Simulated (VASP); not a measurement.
# TlS (Pm-3m) in VASP: a series of runs, part 2 of 2

VASP 6.6.1.

## 3. Single point, r2SCAN

Contents of POSCAR:

```
TlS
1.0
    3.5956350000      0.0000000000      0.0000000000
    0.0000000000      3.5956350000      0.0000000000
    0.0000000000      0.0000000000      3.5956350000
Tl S
1 1
Direct
    0.5000000000      0.5000000000      0.5000000000
    0.0000000000      0.0000000000      0.0000000000
```

Contents of INCAR.step1:

```
PREC = Accurate ; ENCUT = 550
ISMEAR = -1 ; SIGMA = 0.3
LREAL = F ; LASPH = T
NELM = 120 ; NBANDS = 16
GGA = PE ; ALGO = Normal
EDIFF = 1E-5 ; LWAVE = T
LCHARG = F ; GGA_COMPAT = F
```

Contents of INCAR.step2:

```
PREC = Accurate ; ENCUT = 550
EDIFF = 1E-6 ; ISMEAR = -1
SIGMA = 0.3 ; LREAL = F
LASPH = T ; NELM = 120
ALGO = Normal ; ISIF = 2
LWAVE = F ; LCHARG = F
METAGGA = R2SCAN ; LMIXTAU = T
NBANDS = 16 ; ISTART = 1
GGA_COMPAT = F
```

Contents of KPOINTS:

```
Automatic mesh
0
Gamma
  6 6 6
```

Potentials or basis: VASP PAW PBE potentials, release 64 (Tl_d, S).

Launch:

```sh
cat potpaw_PBE.64/Tl_d/POTCAR potpaw_PBE.64/S/POTCAR > POTCAR
cp INCAR.step1 INCAR
mpirun -np 1 vasp_std > vasp.out
cp INCAR.step2 INCAR
mpirun -np 1 vasp_std > vasp.out
```

OUTCAR:

```text
PREC = Accurate
   ENCUT = 550
   EDIFF = 1E-6
   ISMEAR = -1
   LREAL = F
   LASPH = T
   NELM = 120
   ISIF = 2
   METAGGA = R2SCAN
   ISTART = 1

 ion  position               nearest neighbor table
   1  0.500  0.500  0.500-   2 3.11   2 3.11   2 3.11   2 3.11   2 3.11   2 3.11   2 3.11   2 3.11

   2  0.000  0.000  0.000-   1 3.11   1 3.11   1 3.11   1 3.11   1 3.11   1 3.11   1 3.11   1 3.11

  LATTYP: Found a simple cubic cell.
 ALAT       =     3.5956350000

  Lattice vectors:

 A1 = (   3.5956350000,   0.0000000000,   0.0000000000)
 A2 = (   0.0000000000,   3.5956350000,   0.0000000000)
 A3 = (   0.0000000000,   0.0000000000,   3.5956350000)

Analysis of symmetry for initial positions (statically):
=====================================================================
 Subroutine PRICEL returns:
 Original cell was already a primitive cell.

 Routine SETGRP: Setting up the symmetry group for a
 simple cubic supercell.

 Subroutine GETGRP returns: Found 48 space group operations
 (whereof 48 operations were pure point group operations)
 out of a pool of 48 trial point group operations.

The static configuration has the point symmetry O_h .

Analysis of symmetry for dynamics (positions and initial velocities):
=====================================================================
 Subroutine PRICEL returns:
 Original cell was already a primitive cell.

 Routine SETGRP: Setting up the symmetry group for a
 simple cubic supercell.

 Subroutine GETGRP returns: Found 48 space group operations
 (whereof 48 operations were pure point group operations)
 out of a pool of 48 trial point group operations.

The dynamic configuration has the point symmetry O_h .

 Subroutine INISYM returns: Found 48 space group operations
 (whereof 48 operations are pure point group operations),
 and found     1 'primitive' translations

----------------------------------------------------------------------------------------

                                     Primitive cell
[... 105 lines left out ...]
     AMIX     =   0.40;   BMIX     =  1.00
     AMIX_MAG =   1.60;   BMIX_MAG =  1.00
  volume/ion in A,a.u.               =      23.24       156.85
  Fermi-wavevector in a.u.,A,eV,Ry     =   1.214928  2.295880 20.082870  1.476049
  Thomas-Fermi vector in A             =   2.350331
   LORBIT       =      0    0 simple, 1 ext, 2 COOP (PROOUT), +10 PAW based schemes
   METAGGA = R2SCAN    functional components
   LHFCALC =     F    Hartree Fock is set to
   AEXX    =    0.0000 exact exchange contribution
   IVDW    =     0    specifies the selected vdW correction
   LEPSILON=     F    determine dielectric tensor
   LRPA    =     F    only Hartree local field effects (RPA)
 non-spin polarized calculation
  energy-cutoff  :      550.00
  volume of cell :       46.49
 maximum number of plane-waves:      1406
 NGX is ok and might be reduce to    28
   NGX = 13   NGY = 13   NGZ = 13

 number of electron      18.9999995 magnetization

 Free energy of the ion-electron system (eV)
  ---------------------------------------------------
  ext. energy  EPLUGINS =         0.00000000
  ---------------------------------------------------
  free energy    TOTEN  =       -61.42423377 eV

  energy without entropy =      -61.08476360  energy(sigma->0) =      -61.25449869

 E-fermi :   5.2737     XC(G=0): -10.8075

 val. band max:        5.2013604094   @ k =   0.5000   0.1667   0.1667
 cond. band min:       5.5334830194   @ k =   0.3333   0.0000   0.0000
 fundamental gap:      0.3321226100
 Fermi energy:         5.2737116628

 k-point     1 :       0.0000    0.0000    0.0000
  band No.  band energies     occupation
      1      -8.1113      2.00000
      2      -5.9553      2.00000
      3      -5.9553      2.00000
      4      -5.5443      2.00000
      5      -5.5443      2.00000
      6      -5.5443      2.00000
[... 357 lines left out ...]
      3      -5.9120      2.00000
      4      -5.9120      2.00000
      5      -5.4054      2.00000
      6      -5.4054      2.00000
[... 8 lines left out ...]
     15      21.6560      0.00000
     16      21.6560      0.00000

------------------------ aborting loop because EDIFF is reached ----------------------------------------

  FORCE on cell =-STRESS in cart. coord.  units (eV):
  Direction    XX          YY          ZZ          XY          YZ          ZX
  --------------------------------------------------------------------------------------
  -------------------------------------------------------------------------------------
  Total        0.1249797      0.1249797      0.1249797      0.0000000      0.0000000      0.0000000
  in kB        4.3074805      4.3074805      4.3074805      0.0000000      0.0000000      0.0000000
  external PRESSURE =       4.3074805 kB  Pullay stress =       0.0000000 kB

 VOLUME and BASIS-vectors are now :
 -----------------------------------------------------------------------------
  energy-cutoff  :      550.00
  volume of cell :       46.49
      direct lattice vectors                 reciprocal lattice vectors
     3.595635000  0.000000000  0.000000000     0.278114992  0.000000000  0.000000000
     0.000000000  3.595635000  0.000000000     0.000000000  0.278114992  0.000000000
     0.000000000  0.000000000  3.595635000     0.000000000  0.000000000  0.278114992

 POSITION                                       TOTAL-FORCE (eV/Angst)
 -----------------------------------------------------------------------------------
      1.79782      1.79782      1.79782         0.000000      0.000000      0.000000
      0.00000      0.00000      0.00000         0.000000      0.000000      0.000000
 -----------------------------------------------------------------------------------
    total drift:                                0.000000      0.000000      0.000000

  FREE ENERGIE OF THE ION-ELECTRON SYSTEM (eV)
  ---------------------------------------------------
  free  energy   TOTEN  =       -61.4242337713 eV

  energy  without entropy=      -61.0847636025  energy(sigma->0) =      -61.25449869
```

OUTCAR.step1:

```text
PREC = Accurate
   ENCUT = 550
   ISMEAR = -1
   LREAL = F
   LASPH = T
   NELM = 120
[... 593 lines left out ...]
 -----------------------------------------------------------------------------------
      1.79782      1.79782      1.79782         0.000000      0.000000      0.000000
      0.00000      0.00000      0.00000         0.000000      0.000000      0.000000
 -----------------------------------------------------------------------------------
    total drift:                                0.000000      0.000000      0.000000

  FREE ENERGIE OF THE ION-ELECTRON SYSTEM (eV)
  ---------------------------------------------------
  free  energy   TOTEN  =        -6.4333783903 eV

  energy  without entropy=       -6.0735545189  energy(sigma->0) =       -6.25346645
```

It took 25 s on 1 thread of Intel Xeon 6975P-C (Granite Rapids), shared host; peak memory 0.17 GiB.

Results:

```
Free energy            : -61.4242 eV
Pressure               : 0.4 GPa
Band gap on the k mesh : zero (an odd number of electrons rules out a gap without spin polarisation)
```

Levels at points of the mesh, in eV from the Fermi level:
```csv
k point,band 8,band 9,band 10,band 11,band 12,band 13
"(0.00, 0.00, 0.00)",-1.30,-1.30,-1.30,7.19,7.19,9.61
"(0.50, 0.00, 0.00)",-0.28,-0.28,1.42,2.54,6.44,6.44
"(0.50, 0.50, 0.00)",-3.99,-3.99,-0.23,6.38,6.38,8.89
"(0.50, 0.50, 0.50)",-2.03,-2.03,-2.03,1.59,1.59,1.59
```

Caveat: so wide a smearing shifts energies and pressures; the PAW data sets were made with another functional, which shifts forces and pressure a little; spin-orbit coupling is left out, which moves the levels of the heavy elements.
